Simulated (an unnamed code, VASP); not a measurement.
# Zn11P18O56 (glassy 45P2O5-55ZnO (mol %)) in two plane-wave programs

Aim: how closely do two programs agree when they are given the same cell, functional and k mesh? The structure shown is the start of the unnamed-code relaxation below; VASP solves that cell, so the two are compared at the walk's first step.

Calculated with the unnamed code; plane waves, with VASP 6.6.1 beside it; PBEsol.

## Step 1: Set-up

The cell holds 85 atoms: 18 P, 11 Zn and 56 O. Cell: a = 10.466 Å, b = 10.558 Å, c = 9.802 Å, α = 91.9°, β = 89.3°, γ = 90.7°. As first built, before any earlier steps moved the atoms or strained the cell (in the runner's words): 85 atoms (18 P, 11 Zn, 56 O) placed at random at 3.06 g/cm^3, melted at 4000 K for 10 ps at fixed volume with the Morse and Coulomb pair potential with partial charges (Pedone, Malavasi, Menziani, Cormack and Segre, J. Phys. Chem. B 110, 11780 (2006)). Quenched from 4000 K to 300 K at 500 K/ps and fixed volume, held 10 ps at zero pressure, then minimised at fixed cell.

## Step 2: unnamed code: relaxation, PBEsol

The unnamed code runs on its PAW soft_1 files.

The two programs are compared at the cell with which this relaxation starts, whose forces are those of its first step.

Input file input.yaml:

```yaml
crystal:
  lattice:
    - [10.46585, -0.06156, 0.05708]
    - [-0.06156, 10.55635, -0.16486]
    - [0.05708, -0.16486, 9.80054]
  atoms:
    - { symbol: P, position: [0.72295, 0.03788, 0.88069] }
    - { symbol: P, position: [0.72148, 0.85746, 0.34582] }
    - { symbol: P, position: [0.20436, 0.10351, 0.94371] }
    - { symbol: P, position: [0.65959, 0.26079, 0.24144] }
    - { symbol: P, position: [0.40467, 0.14336, 0.34047] }
    - { symbol: P, position: [0.15477, 0.42407, 0.81365] }
    - { symbol: P, position: [0.21217, 0.71108, 0.83273] }
    - { symbol: P, position: [0.73687, 0.60495, 0.93625] }
    - { symbol: P, position: [0.88729, 0.94946, 0.10719] }
    - { symbol: P, position: [0.33541, 0.87823, 0.23067] }
    - { symbol: P, position: [0.83081, 0.95474, 0.60803] }
    - { symbol: P, position: [0.03622, 0.19176, 0.17792] }
    - { symbol: P, position: [0.35788, 0.07925, 0.61134] }
    - { symbol: P, position: [0.96891, 0.45285, 0.49404] }
    - { symbol: P, position: [0.42909, 0.67549, 0.42075] }
    - { symbol: P, position: [0.51677, 0.318, 0.67136] }
    - { symbol: P, position: [0.3267, 0.44428, 0.05586] }
    - { symbol: P, position: [0.09308, 0.75733, 0.1184] }
    - { symbol: Zn, position: [0.05102, 0.47449, 0.23179] }
    - { symbol: Zn, position: [0.39653, 0.94082, 0.88901] }
    - { symbol: Zn, position: [0.51578, 0.6696, 0.099] }
    - { symbol: Zn, position: [0.07046, 0.18599, 0.64295] }
    - { symbol: Zn, position: [0.85937, 0.32401, 0.95779] }
    - { symbol: Zn, position: [0.78743, 0.22866, 0.50884] }
    - { symbol: Zn, position: [0.28011, 0.41842, 0.49869] }
    - { symbol: Zn, position: [0.49275, 0.61967, 0.72137] }
    - { symbol: Zn, position: [0.51148, 0.23532, 0.97836] }
    - { symbol: Zn, position: [0.94038, 0.69756, 0.72476] }
    - { symbol: Zn, position: [0.7174, 0.55793, 0.29288] }
    - { symbol: O, position: [0.80701, 0.1536, 0.86959] }
    - { symbol: O, position: [0.97416, 0.31548, 0.12899] }
    - { symbol: O, position: [0.62769, 0.3927, 0.2979] }
    - { symbol: O, position: [0.99502, 0.8558, 0.05592] }
    - { symbol: O, position: [0.1658, 0.16913, 0.09414] }
    - { symbol: O, position: [0.91248, 0.84004, 0.60512] }
    - { symbol: O, position: [0.76218, 0.72577, 0.37915] }
    - { symbol: O, position: [0.31029, 0.59459, 0.44388] }
    - { symbol: O, position: [0.8941, 0.08595, 0.60045] }
    - { symbol: O, position: [0.20781, 0.56635, 0.78178] }
    - { symbol: O, position: [0.41103, 0.33976, 0.10646] }
    - { symbol: O, position: [0.60779, 0.89268, 0.26763] }
    - { symbol: O, position: [0.70213, 0.63437, 0.09464] }
    - { symbol: O, position: [0.39453, 0.22014, 0.66146] }
    - { symbol: O, position: [0.17739, 0.35517, 0.67467] }
    - { symbol: O, position: [0.21652, 0.07751, 0.57851] }
    - { symbol: O, position: [0.33161, 0.02872, 0.25107] }
    - { symbol: O, position: [0.85592, 0.68599, 0.89757] }
    - { symbol: O, position: [0.45089, 0.44537, 0.63242] }
    - { symbol: O, position: [0.44332, 0.06589, 0.4694] }
    - { symbol: O, position: [0.5621, 0.32236, 0.81721] }
    - { symbol: O, position: [0.78074, 0.93969, 0.9976] }
    - { symbol: O, position: [0.2213, 0.48468, 0.15556] }
    - { symbol: O, position: [0.52836, 0.16447, 0.25516] }
    - { symbol: O, position: [0.7305, 0.9485, 0.48353] }
    - { symbol: O, position: [0.11027, 0.78198, 0.7626] }
    - { symbol: O, position: [0.75749, 0.46281, 0.91286] }
    - { symbol: O, position: [0.36708, 0.81709, 0.3683] }
    - { symbol: O, position: [0.02171, 0.42355, 0.87294] }
    - { symbol: O, position: [0.02119, 0.66131, 0.19765] }
    - { symbol: O, position: [0.04896, 0.16689, 0.3244] }
    - { symbol: O, position: [0.94119, 0.0852, 0.0986] }
    - { symbol: O, position: [0.58189, 0.04164, 0.91864] }
    - { symbol: O, position: [0.93676, 0.32284, 0.56445] }
    - { symbol: O, position: [0.68092, 0.25002, 0.08566] }
    - { symbol: O, position: [0.10524, 0.15026, 0.84413] }
    - { symbol: O, position: [0.76079, 0.1878, 0.31805] }
    - { symbol: O, position: [0.40915, 0.83598, 0.10322] }
    - { symbol: O, position: [0.61511, 0.27082, 0.56583] }
    - { symbol: O, position: [0.35274, 0.75167, 0.8208] }
    - { symbol: O, position: [0.10411, 0.43857, 0.42295] }
    - { symbol: O, position: [0.40107, 0.55835, 0.99879] }
    - { symbol: O, position: [0.25898, 0.37912, 0.91739] }
    - { symbol: O, position: [0.20845, 0.95879, 0.96088] }
    - { symbol: O, position: [0.51415, 0.63221, 0.2988] }
    - { symbol: O, position: [0.34728, 0.13934, 0.92344] }
    - { symbol: O, position: [0.61697, 0.65435, 0.85936] }
    - { symbol: O, position: [0.88071, 0.4737, 0.36735] }
    - { symbol: O, position: [0.1838, 0.84462, 0.21343] }
    - { symbol: O, position: [0.73582, 0.95206, 0.74209] }
    - { symbol: O, position: [0.85076, 0.91545, 0.25376] }
    - { symbol: O, position: [0.17331, 0.70177, 0.99641] }
    - { symbol: O, position: [0.96436, 0.55952, 0.6012] }
    - { symbol: O, position: [0.32437, 0.25619, 0.37473] }
    - { symbol: O, position: [0.50427, 0.71214, 0.54933] }
    - { symbol: O, position: [0.41431, 0.97672, 0.69423] }
kpoints:
  mp_grid: { grid: [1, 1, 1] }
hamiltonian:
  xc: pbesol
  pseudopotentials: { kind: paw, paw: { folder: soft_1 }, xc_functional: pbe }
scf:
  occupations: { method: fixed }
output:
  forces: true
  eigenvalues: true
  stress: true
relax:
  f_tol: 0.05
  max_steps: 70
```

The run is started by

```bash
$ dft run input.yaml --threads 4 --pin off --max-ram 8192MiB --backend cpu --events-out ev --progress --plain --runs-dir out
```

Numbers of over 12 decimals in the logs are rounded to 6 here.

The program printed:

```text
Warning: output.stress: scf.convergence.dr2_threshold = 1e-7 eV (the SCF's general default) is looser than the 8.5e-9 eV advised for a printed stress (1e-10 eV for each atom of the cell: 85). What an SCF threshold leaves in a stress goes as its square root, and in the free energy as the threshold itself, and one threshold admits the most on a small cell: [figures from the program's tests cut] Every solve of this run  [...]
Engine: dft, aarch64-unknown-linux-gnu
Pseudopotentials: kind: paw
Pseudopotential: P, paw, valence charge 5, recommended cutoff 420 eV (normal), soft_1/P.paw
Pseudopotential: Zn, paw, valence charge 12, recommended cutoff 420 eV (normal), soft_1/Zn.paw
Pseudopotential: O, paw, valence charge 6, recommended cutoff 420 eV (normal), soft_1/O.paw
Functional definition: PBEsol
  exchange = pbesol_x
  correlation = pbesol_c
Crystal: 85 atoms, lattice volume = 1082.420 Å³
Basis set: ecut = 420 eV, 21197 PW (Γ), exchange–correlation on 144×144×144 points (8 copies of the dense FFT grid, shifted against one another)
Bands: 364, of which v1, the nominal top of the filled ones, is band 279 counted from 1 (278 counted from 0)
Symmetry: 1 space group operations
Space group: P1 (ITA 1), of the structure as read, at distance tolerance 1.0e-4 Å
k-points: 1
Non-local potential: P, projectors of the file, l = 0: 2, l = 1: 2, l = 2: 1
Non-local potential: Zn, projectors of the file, l = 0: 2, l = 1: 2, l = 2: 3, l = 3: 1
Non-local potential: O, projectors of the file, l = 0: 2, l = 1: 2, l = 2: 1
PAW form: soft (Blöchl's): semilocal exchange-correlation on the pseudo side does not see the compensation charge
PAW frozen core: P, regenerated for the run's functional, and the local potential with it (the file was generated under x = pbe(κ = 0.804, μ = 0.219515), c = pbe(β = 0.066725))
PAW frozen core: Zn, regenerated for the run's functional, and the local potential with it (the file was generated under x = pbe(κ = 0.804, μ = 0.219515), c = pbe(β = 0.066725))
PAW frozen core: O, regenerated for the run's functional, and the local potential with it (the file was generated under x = pbe(κ = 0.804, μ = 0.219515), c = pbe(β = 0.066725))
PAW one-centre angular grid: P, 110 points (default); XC on 64 Gauss nodes
PAW one-centre angular grid: Zn, 590 points (default); XC on 64 Gauss nodes
PAW one-centre angular grid: O, 110 points (default); XC on 64 Gauss nodes
Initial density: superposition of atomic densities (chi_scale 0.1, normalization cell, long waves 27 % of neutral atoms (reshape's long-wave potential 1.27 eV rms, cloud 1.88 Å wide))
Initial wavefunctions: pseudopotential atomic-orbital guess
Functional: x = pbesol(κ = 0.804, μ = 0.123457), c = pbesol(β = 0.046)
SCF iter   1: F=—  HF=-80888.063778 eV  |F-HF|=—  |Δ(HF+E_count)|=         —  Δρ=1.21e-1  dr2=1.43e2  ethr=3.10e-3  ⟨swp⟩=5.0  Hψ=1447  notcnv=0  defer=79
preconditioner: auto → Resta (q_TF=auto, 2.443 Å⁻¹)  ε∞=3.6  [insulator: Δε(μ)=2.605 eV  Ē_g=16.618 eV  n_scr=254 (ndim 8)  ℏωp=26.7 eV  f_vac=0.094  ε∞_Penn≈3.6]
SCF iter   2: F=—  HF=-80847.765793 eV  |F-HF|=—  |Δ(HF+E_count)|=    4.03e1  Δρ=3.89e-2  dr2=1.53e1  ethr=3.10e-3  ⟨swp⟩=4.0  Hψ=701  notcnv=0  defer=82
SCF iter   3: F=—  HF=-80842.713577 eV  |F-HF|=—  |Δ(HF+E_count)|=    5.05e0  Δρ=1.96e-2  dr2=4.35e0  ethr=2.75e-3  ⟨swp⟩=3.0  Hψ=621  notcnv=0  defer=82
SCF iter   4: F=—  HF=-80841.927930 eV  |F-HF|=—  |Δ(HF+E_count)|=   7.86e-1  Δρ=1.08e-2  dr2=7.55e-1  ethr=7.79e-4  ⟨swp⟩=5.0  Hψ=606  notcnv=0  defer=81
SCF iter   5: F=—  HF=-80841.872479 eV  |F-HF|=—  |Δ(HF+E_count)|=   5.55e-2  Δρ=3.03e-3  dr2=9.74e-2  ethr=1.35e-4  ⟨swp⟩=3.0  Hψ=610  notcnv=0  defer=83
SCF iter   6: F=—  HF=-80841.878729 eV  |F-HF|=—  |Δ(HF+E_count)|=   6.25e-3  Δρ=1.25e-3  dr2=1.83e-2  ethr=1.75e-5  ⟨swp⟩=4.0  Hψ=623  notcnv=0  defer=83
SCF iter   7: F=—  HF=-80841.881069 eV  |F-HF|=—  |Δ(HF+E_count)|=   2.34e-3  Δρ=5.57e-4  dr2=3.09e-3  ethr=3.28e-6  ⟨swp⟩=3.0  Hψ=590  notcnv=0  defer=83
[...]
--- Relaxed structure (8 steps of the walk, 6 accepted, 0 SCFs on fresh bases) ---
  F+E_penalty+E_count = -80842.21436670 eV   max|allowed force component| = 4.963e-2 eV/Å
  atoms:
    - { symbol: P, position: [0.725719, 0.040876, 0.880255] }
    - { symbol: P, position: [0.723152, 0.859498, 0.346611] }
    - { symbol: P, position: [0.205437, 0.104041, 0.943023] }
    - { symbol: P, position: [0.657652, 0.262392, 0.243541] }
    - { symbol: P, position: [0.403795, 0.142498, 0.343018] }
    - { symbol: P, position: [0.156381, 0.423777, 0.813833] }
    - { symbol: P, position: [0.211210, 0.709259, 0.835431] }
    - { symbol: P, position: [0.733577, 0.601124, 0.934381] }
    - { symbol: P, position: [0.888427, 0.949545, 0.105631] }
    - { symbol: P, position: [0.337368, 0.877526, 0.230753] }
    - { symbol: P, position: [0.834954, 0.957929, 0.609245] }
    - { symbol: P, position: [0.037088, 0.191384, 0.174663] }
    - { symbol: P, position: [0.357136, 0.081045, 0.612721] }
    - { symbol: P, position: [0.967648, 0.454889, 0.492541] }
    - { symbol: P, position: [0.429353, 0.673334, 0.417860] }
    - { symbol: P, position: [0.516529, 0.317388, 0.672663] }
    - { symbol: P, position: [0.323766, 0.441352, 0.056031] }
    - { symbol: P, position: [0.095215, 0.759078, 0.119718] }
    - { symbol: Zn, position: [0.050160, 0.473898, 0.233480] }
    - { symbol: Zn, position: [0.391858, 0.940116, 0.886382] }
    - { symbol: Zn, position: [0.513129, 0.665045, 0.098929] }
    - { symbol: Zn, position: [0.071873, 0.188447, 0.644528] }
    - { symbol: Zn, position: [0.863769, 0.325166, 0.956802] }
    - { symbol: Zn, position: [0.787292, 0.230904, 0.509443] }
    - { symbol: Zn, position: [0.278680, 0.417188, 0.497588] }
    - { symbol: Zn, position: [0.493340, 0.615759, 0.716595] }
    - { symbol: Zn, position: [0.511814, 0.235030, 0.979087] }
    - { symbol: Zn, position: [0.938411, 0.696495, 0.724795] }
    - { symbol: Zn, position: [0.717757, 0.559645, 0.291163] }
    - { symbol: O, position: [0.808884, 0.156098, 0.872862] }
    - { symbol: O, position: [0.975268, 0.313516, 0.125342] }
    - { symbol: O, position: [0.628866, 0.394769, 0.297415] }
    - { symbol: O, position: [0.995334, 0.854769, 0.058008] }
    - { symbol: O, position: [0.165652, 0.167055, 0.092529] }
    - { symbol: O, position: [0.915549, 0.844154, 0.611669] }
    - { symbol: O, position: [0.763378, 0.727782, 0.375403] }
    - { symbol: O, position: [0.314044, 0.588956, 0.436309] }
    - { symbol: O, position: [0.896766, 0.088500, 0.600047] }
    - { symbol: O, position: [0.209246, 0.565358, 0.785621] }
    - { symbol: O, position: [0.409477, 0.338877, 0.104481] }
    - { symbol: O, position: [0.607697, 0.896254, 0.275358] }
    - { symbol: O, position: [0.697999, 0.632183, 0.090887] }
    - { symbol: O, position: [0.395384, 0.220177, 0.661906] }
    - { symbol: O, position: [0.178090, 0.356965, 0.674876] }
    - { symbol: O, position: [0.216940, 0.080848, 0.581040] }
    - { symbol: O, position: [0.335168, 0.026658, 0.253099] }
    - { symbol: O, position: [0.849088, 0.683781, 0.893678] }
    - { symbol: O, position: [0.450790, 0.442874, 0.631603] }
    - { symbol: O, position: [0.440759, 0.066037, 0.471657] }
    - { symbol: O, position: [0.558625, 0.322680, 0.818221] }
    - { symbol: O, position: [0.785126, 0.941445, 0.994340] }
    - { symbol: O, position: [0.216525, 0.476026, 0.153413] }
    - { symbol: O, position: [0.526784, 0.167677, 0.261374] }
[...]
- { symbol: O, position: [0.186280, 0.847888, 0.210233] }
    - { symbol: O, position: [0.739103, 0.958431, 0.740926] }
    - { symbol: O, position: [0.848437, 0.916740, 0.249937] }
    - { symbol: O, position: [0.173786, 0.703183, 0.998258] }
    - { symbol: O, position: [0.956708, 0.560018, 0.598990] }
    - { symbol: O, position: [0.321778, 0.252943, 0.376104] }
    - { symbol: O, position: [0.499583, 0.709529, 0.548217] }
    - { symbol: O, position: [0.412187, 0.979045, 0.695156] }
```

Elapsed: 97 s, on 4 threads of Arm Neoverse V2, shared host; peak memory 1.4 GiB.

## Step 3: VASP: single point, PBEsol, start cell, pair 1

The same cell, functional and mesh now go to VASP, with its own data sets.

Lines of VASP's logs that name or quote its potential files are left out.

Input file INCAR:

```
SYSTEM = Zn11P18O56
PREC = Accurate
ENCUT = 520
EDIFF = 1E-06
NELM = 120
ISMEAR = 0
SIGMA = 0.01
LREAL = Auto
ALGO = Normal
GGA = PS
NBANDS = 344
LORBIT = 11
LWAVE = .FALSE.
LCHARG = .FALSE.
ISIF = 2
LASPH = .TRUE.
GGA_COMPAT = .FALSE.
EFERMI = MIDGAP
NCORE = 2
```

Input file POSCAR:

```
Zn11P18O56
1.0
   10.4658500000     -0.0615600000      0.0570800000
   -0.0615600000     10.5563500000     -0.1648600000
    0.0570800000     -0.1648600000      9.8005400000
P Zn O
18 11 56
Direct
    0.7229476812      0.0378820251      0.8806942655
    0.7214842523      0.8574579003      0.3458154539
    0.2043603499      0.1035074612      0.9437132394
    0.6595902795      0.2607916766      0.2414402372
    0.4046676430      0.1433584520      0.3404746723
    0.1547665009      0.4240732117      0.8136468641
    0.2121702470      0.7110834065      0.8327315161
    0.7368727583      0.6049545857      0.9362516878
    0.8872886910      0.9494562211      0.1071860238
    0.3354143964      0.8782275297      0.2306749564
    0.8308133402      0.9547413559      0.6080252552
    0.0362176734      0.1917577591      0.1779234491
    0.3578766780      0.0792523925      0.6113375333
    0.9689110751      0.4528547736      0.4940393278
    0.4290876167      0.6754872027      0.4207491117
    0.5167716415      0.3179975558      0.6713637975
    0.3266969650      0.4442843592      0.0558639480
    0.0930801859      0.7573307734      0.1183955715
    0.0510210454      0.4744873469      0.2317945443
    0.3965346830      0.9408245019      0.8890091901
    0.5157794074      0.6696038371      0.0989996674
    0.0704624869      0.1859860760      0.6429482116
    0.8593736406      0.3240139233      0.9577904777
    0.7874307142      0.2286644856      0.5088445210
    0.2801103361      0.4184170624      0.4986859437
    0.4927522389      0.6196705464      0.7213717396
    0.5114769488      0.2353161529      0.9783643673
    0.9403796642      0.6975586661      0.7247582940
    0.7174026523      0.5579341664      0.2928850536
    0.8070074854      0.1535985545      0.8695906828
    0.9741643642      0.3154817158      0.1289934038
    0.6276862509      0.3926975403      0.2979031549
    0.9950162814      0.8558046059      0.0559247162
    0.1658000385      0.1691329402      0.0941396485
    0.9124793939      0.8400377347      0.6051201564
    0.7621776484      0.7257741399      0.3791470699
    0.3102916525      0.5945881322      0.4438849647
    0.8941000939      0.0859512044      0.6004500448
    0.2078130497      0.5663489651      0.7817840978
    0.4110262551      0.3397626588      0.1064586128
    0.6077936606      0.8926794314      0.2676254848
    0.7021264239      0.6343693554      0.0946381277
    0.3945303453      0.2201362873      0.6614606824
    0.1773916489      0.3551744965      0.6746698194
    0.2165184858      0.0775080575      0.5785108885
    0.3316058577      0.0287225048      0.2510685258
    0.8559167692      0.6859911860      0.8975665400
    0.4508872648      0.4453734376      0.6324230726
    0.4433240523      0.0658917194      0.4693984180
    0.5621042025      0.3223583624      0.8172058980
    0.7807396711      0.9396929099      0.9976035150
    0.2212966581      0.4846816050      0.1555601014
    0.5283622344      0.1644690155      0.2551650670
    0.7304986778      0.9484987282      0.4835317886
    0.1102738002      0.7819758914      0.7626030930
    0.7574907474      0.4628139385      0.9128641824
    0.3670774542      0.8170925997      0.3683014512
    0.0217131284      0.4235507171      0.8729403876
    0.0211858557      0.6613071188      0.1976537826
    0.0489646922      0.1668943580      0.3244024614
    0.9411865109      0.0851993791      0.0985989592
    0.5818856084      0.0416401102      0.9186382340
    0.9367566954      0.3228410028      0.5644539480
    0.6809195411      0.2500239146      0.0856638568
    0.1052439242      0.1502643133      0.8441336142
    0.7607893047      0.1877985721      0.3180472320
    0.4091470289      0.8359805392      0.1032152962
    0.6151123888      0.2708179437      0.5658296819
    0.3527397924      0.7516738082      0.8208003392
    0.1041058753      0.4385736237      0.4229522949
    0.4010721831      0.5583511447      0.9987874719
    0.2589826693      0.3791162575      0.9173901005
    0.2084470972      0.9587919221      0.9608825918
    0.5141544518      0.6322082085      0.2987976080
    0.3472787750      0.1393395863      0.9234438971
    0.6169713636      0.6543506325      0.8593566803
    0.8807113483      0.4737033002      0.3673495259
    0.1837989334      0.8446196960      0.2134323986
    0.7358169890      0.9520560983      0.7420872253
    0.8507642105      0.9154497044      0.2537573865
    0.1733089678      0.7017707651      0.9964146315
    0.9643581202      0.5595191446      0.6012012363
    0.3243675151      0.2561913402      0.3747263729
    0.5042670857      0.7121405643      0.5493289072
    0.4143093716      0.9767160409      0.6942344634
```

Input file KPOINTS:

```
Automatic mesh
0
Gamma
1 1 1
0 0 0
```

The projector-augmented-wave data sets are P, Zn and O (PBE family, release 64).

The run is started by

```bash
$ mpirun -np 8 vasp_gam
```

The program printed:

```text
[banner, memory and clock lines left out]
running    8 mpi-ranks, on    1 nodes
[...]
|                                                                             |
|               ----> ADVICE to this user running VASP <----                  |
|                                                                             |
|     You enforced a specific xc type in the INCAR file but a different       |
|     [... a line on the potential file left out ...]
|     I HOPE YOU KNOW WHAT YOU ARE DOING!                                     |
|                                                                             |

 LDA part: xc-table for (Slater+PW92), standard interpolation
 POSCAR, INCAR and KPOINTS ok, starting setup
[...]
entering main loop
       N       E                     dE             d eps       ncg     rms          rms(c)
DAV:   1     0.981564495713E+04    0.98156E+04   -0.27372E+05   688   0.197E+03
DAV:   2     0.109572195697E+04   -0.87199E+04   -0.83478E+04   768   0.567E+02
DAV:   3    -0.526590154662E+03   -0.16223E+04   -0.15694E+04   744   0.249E+02
DAV:   4    -0.649679625122E+03   -0.12309E+03   -0.12155E+03   824   0.766E+01
[...]
DAV:  18    -0.578483849120E+03    0.23686E-06   -0.36447E-05   976   0.412E-02    0.141E-02
DAV:  19    -0.578483848736E+03    0.38397E-06   -0.17276E-05   968   0.236E-02    0.655E-03
DAV:  20    -0.578483848817E+03   -0.80872E-07   -0.69393E-06   808   0.162E-02
   1 F= -.57848385E+03 E0= -.57848385E+03  d E =0.000000E+00
```

OUTCAR, selected parts (step 3):

```text
  FREE ENERGIE OF THE ION-ELECTRON SYSTEM (eV)
  ---------------------------------------------------
  free  energy   TOTEN  =      -578.4838488171 eV

  energy  without entropy=     -578.4838488171  energy(sigma->0) =     -578.48384882
```

The run ends at a pressure of -4.78 GPa, with forces up to 0.83 eV/Å.

[end of part 1 of 3]

[Lines on the potential files, build, host, timing and source positions are cut from VASP's logs without a mark.]

[Logs are printed without paths, hosts, clocks, repeated set-up lines and the standing remarks that a program may print on its own settings, such as how far it seeks lower states.]

[Hosts, paths, dates, database ids (printed as entryN), source tags and the programs' standing remarks are cut or masked in the printed files.]

[VASP runs that did not converge can be left out without a line of their own.]
